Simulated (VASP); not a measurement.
# NbRu (Pm-3m) in VASP: a series of runs

NbRu is run at these levels: PBEsol; tasks: single point.

All numbers are computed with VASP 6.6.1; they aren't measurements. Logs are shortened: lines on timing, memory, paths and dates and some standing lists are left out, and cuts for length are marked.

### 1 The cell of the first run

Symmetry: Pm-3m, No. 221, cubic system. Conventional cell: a = 3.130 Å, b = 3.130 Å, c = 3.130 Å, α = 90.00°, β = 90.00°, γ = 90.00°. Within 3.6 Å of Nb (site symmetry m-3m) lie 8 Ru at 2.71 Å and 6 Nb at 3.13 Å. Ru (site symmetry m-3m) has 8 Nb at 2.71 Å and 6 Ru at 3.13 Å within 3.6 Å.

### 2 Single point, PBEsol

Input file INCAR:

```
SYSTEM = NbRu
ALGO = Normal
EDIFF = 1E-6
ENCUT = 500
GGA = PS
GGA_COMPAT = .FALSE.
ISIF = 2
ISMEAR = -1
LASPH = .TRUE.
LCHARG = .TRUE.
LELF = .TRUE.
LREAL = .FALSE.
LVHAR = .TRUE.
LWAVE = .FALSE.
NBANDS = 20
NELM = 120
PREC = Accurate
SIGMA = 0.1
```

Input file KPOINTS:

```
k-points
0
G
  9 9 9
  0 0 0
```

Input file POSCAR:

```
NbRu
1.0
    3.1300234708      0.0000000000      0.0000000000
    0.0000000000      3.1300234708      0.0000000000
    0.0000000000      0.0000000000      3.1300234708
Nb Ru
1 1
Direct
    0.0000000000      0.0000000000      0.0000000000
    0.5000000000      0.5000000000      0.5000000000
```

Potentials or basis: VASP PAW PBE potentials, release 64 (Nb_sv, Ru_pv).

Run with:

```
$ cat potpaw_PBE.64/Nb_sv/POTCAR potpaw_PBE.64/Ru_pv/POTCAR > POTCAR
$ mpirun -np 1 vasp_std > vasp.out
```

OUTCAR:

```text
SYSTEM = NbRu
   EDIFF = 1E-6
   ENCUT = 500
   GGA = PS
   ISIF = 2
   ISMEAR = -1
   LASPH = .TRUE.
   LREAL = .FALSE.
   NELM = 120
   PREC = Accurate

 ion  position               nearest neighbor table
   1  0.000  0.000  0.000-   2 2.71   2 2.71   2 2.71   2 2.71   2 2.71   2 2.71   2 2.71   2 2.71

   2  0.500  0.500  0.500-   1 2.71   1 2.71   1 2.71   1 2.71   1 2.71   1 2.71   1 2.71   1 2.71

  LATTYP: Found a simple cubic cell.
 ALAT       =     3.1300234708

  Lattice vectors:

 A1 = (   3.1300234708,   0.0000000000,   0.0000000000)
 A2 = (   0.0000000000,   3.1300234708,   0.0000000000)
 A3 = (   0.0000000000,   0.0000000000,   3.1300234708)

Analysis of symmetry for initial positions (statically):
=====================================================================
 Subroutine PRICEL returns:
 Original cell was already a primitive cell.

 Routine SETGRP: Setting up the symmetry group for a
 simple cubic supercell.

 Subroutine GETGRP returns: Found 48 space group operations
 (whereof 48 operations were pure point group operations)
 out of a pool of 48 trial point group operations.

The static configuration has the point symmetry O_h .

Analysis of symmetry for dynamics (positions and initial velocities):
=====================================================================
 Subroutine PRICEL returns:
 Original cell was already a primitive cell.

 Routine SETGRP: Setting up the symmetry group for a
 simple cubic supercell.

 Subroutine GETGRP returns: Found 48 space group operations
 (whereof 48 operations were pure point group operations)
 out of a pool of 48 trial point group operations.

The dynamic configuration has the point symmetry O_h .

 Subroutine INISYM returns: Found 48 space group operations
 (whereof 48 operations are pure point group operations),
 and found     1 'primitive' translations

----------------------------------------------------------------------------------------

                                     Primitive cell

  volume of cell :      30.6650

  direct lattice vectors                    reciprocal lattice vectors
     3.130023471  0.000000000  0.000000000     0.319486422  0.000000000  0.000000000
     0.000000000  3.130023471  0.000000000     0.000000000  0.319486422  0.000000000
     0.000000000  0.000000000  3.130023471     0.000000000  0.000000000  0.319486422

  length of vectors
     3.130023471  3.130023471  3.130023471     0.319486422  0.319486422  0.319486422

  position of ions in fractional coordinates (direct lattice)
     0.000000000  0.000000000  0.000000000
     0.500000000  0.500000000  0.500000000

  ion indices of the primitive-cell ions
   primitive index   ion index
                 1           1
                 2           2

----------------------------------------------------------------------------------------

 KPOINTS: k-points

Automatic generation of k-mesh.
 Grid dimensions read from file:
 generate k-points for:    9    9    9

 Generating k-lattice:

  Cartesian coordinates                     Fractional coordinates (reciprocal lattice)
     0.035498491  0.000000000  0.000000000     0.111111111  0.000000000  0.000000000
     0.000000000  0.035498491  0.000000000     0.000000000  0.111111111  0.000000000
     0.000000000  0.000000000  0.035498491     0.000000000  0.000000000  0.111111111

  Length of vectors
     0.035498491  0.035498491  0.035498491

  Shift w.r.t. Gamma in fractional coordinates (k-lattice)
     0.000000000  0.000000000  0.000000000

 Subroutine IBZKPT returns following result:
 ===========================================

 Found     35 irreducible k-points:

 Following reciprocal coordinates:
            Coordinates               Weight
  0.000000  0.000000  0.000000      1.000000
  0.111111  0.000000  0.000000      6.000000
  0.222222  0.000000  0.000000      6.000000
  0.333333  0.000000  0.000000      6.000000
  0.444444  0.000000  0.000000      6.000000
  0.111111  0.111111  0.000000     12.000000
[... 16 lines left out ...]
  0.333333  0.333333  0.111111     24.000000
  0.444444  0.333333  0.111111     48.000000
 [... further k-points ...]
   k-points           NKPTS =     35   k-points in BZ     NKDIM =     35   number of bands    NBANDS=     20
   number of dos      NEDOS =    301   number of ions     NIONS =      2
   total plane-waves  NPLWV =  13824
   dimension x,y,z NGX =    24 NGY =   24 NGZ =   24
   dimension x,y,z NGXF=    48 NGYF=   48 NGZF=   48
   ions per type =               1   1
   NGX,Y,Z   is equivalent  to a cutoff of  12.75, 12.75, 12.75 a.u.
   NGXF,Y,Z  is equivalent  to a cutoff of  25.49, 25.49, 25.49 a.u.
 SYSTEM =  NbRu
   PREC   = accura    normal or accurate (medium, high low for compatibility)
   ISTART =      0    job   : 0-new  1-cont  2-samecut
   ICHARG =      2    charge: 1-file 2-atom 10-const
   ISPIN  =      1    spin polarized calculation?
   LNONCOLLINEAR =      F non collinear calculations
   LSORBIT =      F    spin-orbit coupling
   LASPH  =      T    aspherical Exc in radial PAW
   ENCUT  =  500.0 eV  36.75 Ry    6.06 a.u.   5.71  5.71  5.71*2*pi/ulx,y,z
   NELM   =    120;   NELMIN=  2; NELMDL= -5     # of ELM steps
   EDIFF  = 0.1E-05   stopping-criterion for ELM
   LREAL  =      F    real-space projection
   EDIFFG = 0.1E-04   stopping-criterion for IOM
   NSW    =      0    number of steps for IOM
   IBRION =     -1    ionic relax: 0-MD 1-quasi-New 2-CG
   NFREE  =      0    steps in history (QN), initial steepest desc. (CG)
   ISIF   =      2    stress and relaxation
   ISYM   =      2    0-nonsym 1-usesym 2-fastsym
   POTIM  = 0.5000    time-step for ionic-motion
   TEBEG  =    0.0;   TEEND  =   0.0 temperature during run
   PSTRESS=    0.0 pullay stress
   NELECT =      27.0000    total number of electrons
   NUPDOWN=      -1.0000    fix difference up-down
   EMIN   =  10.00;   EMAX   =-10.00  energy-range for DOS
   EFERMI =   0.00;   METHOD = LEGACY
   ISMEAR =    -1;   SIGMA  =   0.10  broadening in eV -4-tet -1-fermi 0-gaus
   EFERMI_NEDOS =   21; number of points for ismear=-14 and -15
   IALGO  =     38    algorithm
   IMIX   =      4    mixing-type and parameters
     AMIX     =   0.40;   BMIX     =  1.00
     AMIX_MAG =   1.60;   BMIX_MAG =  1.00
  volume/ion in A,a.u.               =      15.33       103.47
  Fermi-wavevector in a.u.,A,eV,Ry     =   1.569092  2.965154 33.498233  2.462051
  Thomas-Fermi vector in A             =   2.671026
   LORBIT       =      0    0 simple, 1 ext, 2 COOP (PROOUT), +10 PAW based schemes
   GGA     = PS    functional components
   LHFCALC =     F    Hartree Fock is set to
   AEXX    =    0.0000 exact exchange contribution
   IVDW    =     0    specifies the selected vdW correction
   LEPSILON=     F    determine dielectric tensor
   LRPA    =     F    only Hartree local field effects (RPA)
 non-spin polarized calculation
  energy-cutoff  :      500.00
  volume of cell :       30.66
 maximum number of plane-waves:       792
 NGX is ok and might be reduce to    24
   NGX = 11   NGY = 11   NGZ = 11

 number of electron      26.9999995 magnetization

 Free energy of the ion-electron system (eV)
  ---------------------------------------------------
  ext. energy  EPLUGINS =         0.00000000
  ---------------------------------------------------
  free energy    TOTEN  =       -21.47028957 eV

  energy without entropy =      -21.37466353  energy(sigma->0) =      -21.42247655

 E-fermi :  13.0133     XC(G=0): -13.5227

 val. band max:       12.9977094787   @ k =   0.4444   0.2222   0.0000
 cond. band min:      13.0604566617   @ k =   0.4444   0.1111   0.1111
 fundamental gap:      0.0627471829
 Fermi energy:        13.0132947227

 k-point     1 :       0.0000    0.0000    0.0000
  band No.  band energies     occupation
      1     -42.4093      2.00000
      2     -30.0827      2.00000
      3     -30.0827      2.00000
      4     -30.0827      2.00000
      5     -18.2852      2.00000
      6     -18.2852      2.00000
[... 12 lines left out ...]
     19      21.6513      0.00000
     20      21.6513      0.00000

 k-point     2 :       0.1111    0.0000    0.0000
  band No.  band energies     occupation
      1     -42.4056      2.00000
      2     -30.0947      2.00000
      3     -30.0805      2.00000
      4     -30.0805      2.00000
      5     -18.3425      2.00000
      6     -18.2847      2.00000
[... 12 lines left out ...]
     19      20.8909      0.00000
     20      22.6599      0.00000

 k-point     3 :       0.2222    0.0000    0.0000
  band No.  band energies     occupation
      1     -42.3964      2.00000
      2     -30.1249      2.00000
      3     -30.0750      2.00000
      4     -30.0750      2.00000
      5     -18.4853      2.00000
      6     -18.2835      2.00000
[... 12 lines left out ...]
     19      19.2995      0.00000
     20      23.3042      0.00000

 k-point     4 :       0.3333    0.0000    0.0000
  band No.  band energies     occupation
      1     -42.3859      2.00000
      2     -30.1589      2.00000
      3     -30.0687      2.00000
      4     -30.0687      2.00000
      5     -18.6440      2.00000
      6     -18.2821      2.00000
[... 12 lines left out ...]
     19      17.9283      0.00000
     20      23.3024      0.00000

 k-point     5 :       0.4444    0.0000    0.0000
  band No.  band energies     occupation
      1     -42.3790      2.00000
      2     -30.1809      2.00000
      3     -30.0646      2.00000
      4     -30.0646      2.00000
      5     -18.7456      2.00000
      6     -18.2813      2.00000
[... 12 lines left out ...]
     19      17.4624      0.00000
     20      23.3023      0.00000

 k-point     6 :       0.1111    0.1111    0.0000
  band No.  band energies     occupation
      1     -42.4019      2.00000
      2     -30.0971      2.00000
      3     -30.0891      2.00000
      4     -30.0785      2.00000
      5     -18.3517      2.00000
      6     -18.3290      2.00000
[... 12 lines left out ...]
     19      21.4146      0.00000
     20      22.2357      0.00000

 k-point     7 :       0.2222    0.1111    0.0000
  band No.  band energies     occupation
      1     -42.3922      2.00000
      2     -30.1256      2.00000
      3     -30.0879      2.00000
      4     -30.0731      2.00000
      5     -18.4811      2.00000
      6     -18.3329      2.00000
[... 12 lines left out ...]
     19      19.9546      0.00000
     20      23.8760      0.00000
[... 277 lines left out ...]
 k-point    20 :       0.2222    0.2222    0.1111
  band No.  band energies     occupation
      1     -42.3772      2.00000
      2     -30.1307      2.00000
      3     -30.1155      2.00000
      4     -30.0827      2.00000
      5     -18.4806      2.00000
      6     -18.4377      2.00000
[... 12 lines left out ...]
     19      21.4033      0.00000
     20      22.9749      0.00000

 k-point    21 :       0.3333    0.2222    0.1111
  band No.  band energies     occupation
      1     -42.3648      2.00000
      2     -30.1643      2.00000
      3     -30.1205      2.00000
      4     -30.0783      2.00000
      5     -18.6026      2.00000
      6     -18.4407      2.00000
[... 12 lines left out ...]
     19      19.8443      0.00000
     20      23.6797      0.00000

 k-point    22 :       0.4444    0.2222    0.1111
  band No.  band energies     occupation
      1     -42.3567      2.00000
      2     -30.1893      2.00000
      3     -30.1208      2.00000
      4     -30.0752      2.00000
      5     -18.6912      2.00000
      6     -18.4327      2.00000
[... 12 lines left out ...]
     19      18.2034      0.00000
     20      23.3152      0.00000

 k-point    23 :       0.3333    0.3333    0.1111
  band No.  band energies     occupation
      1     -42.3514      2.00000
      2     -30.1717      2.00000
      3     -30.1596      2.00000
      4     -30.0736      2.00000
      5     -18.5900      2.00000
      6     -18.5575      2.00000
[... 12 lines left out ...]
     19      19.7212      0.00000
     20      23.3873      0.00000

 k-point    24 :       0.4444    0.3333    0.1111
  band No.  band energies     occupation
      1     -42.3426      2.00000
      2     -30.1943      2.00000
      3     -30.1671      2.00000
      4     -30.0705      2.00000
      5     -18.6581      2.00000
      6     -18.5563      2.00000
[... 12 lines left out ...]
     19      18.4982      0.00000
     20      23.6777      0.00000

 [... further k-points ...]

------------------------ aborting loop because EDIFF is reached ----------------------------------------

  FORCE on cell =-STRESS in cart. coord.  units (eV):
  Direction    XX          YY          ZZ          XY          YZ          ZX
  --------------------------------------------------------------------------------------
  -------------------------------------------------------------------------------------
  Total        0.4414506      0.4414506      0.4414506      0.0000000      0.0000000      0.0000000
  in kB       23.0648107     23.0648107     23.0648107      0.0000000      0.0000000      0.0000000
  external PRESSURE =      23.0648107 kB  Pullay stress =       0.0000000 kB

 VOLUME and BASIS-vectors are now :
 -----------------------------------------------------------------------------
  energy-cutoff  :      500.00
  volume of cell :       30.66
      direct lattice vectors                 reciprocal lattice vectors
     3.130023471  0.000000000  0.000000000     0.319486422  0.000000000  0.000000000
     0.000000000  3.130023471  0.000000000     0.000000000  0.319486422  0.000000000
     0.000000000  0.000000000  3.130023471     0.000000000  0.000000000  0.319486422

 POSITION                                       TOTAL-FORCE (eV/Angst)
 -----------------------------------------------------------------------------------
      0.00000      0.00000      0.00000         0.000000      0.000000      0.000000
      1.56501      1.56501      1.56501         0.000000      0.000000      0.000000
 -----------------------------------------------------------------------------------
    total drift:                                0.000000      0.000000     -0.000000

  FREE ENERGIE OF THE ION-ELECTRON SYSTEM (eV)
  ---------------------------------------------------
  free  energy   TOTEN  =       -21.4702895742 eV

  energy  without entropy=      -21.3746635333  energy(sigma->0) =      -21.42247655
```

Run time: 41 s. Hardware: 1 thread of Intel Xeon 8259CL, shared host; peak memory 0.15 GiB.

Results:

- Free energy: -21.4703 eV
- Pressure: 2.3 GPa

Levels at points of the mesh, in eV from the Fermi level:
```tsv
k point	band 11	band 12	band 13	band 14	band 15	band 16
(0.00, 0.00, 0.00)	-2.39	-2.39	-2.39	0.89	0.89	3.66
```

Caveat: the PAW data sets were made with another functional, which shifts forces and pressure a little.

[end of part 1 of 2]
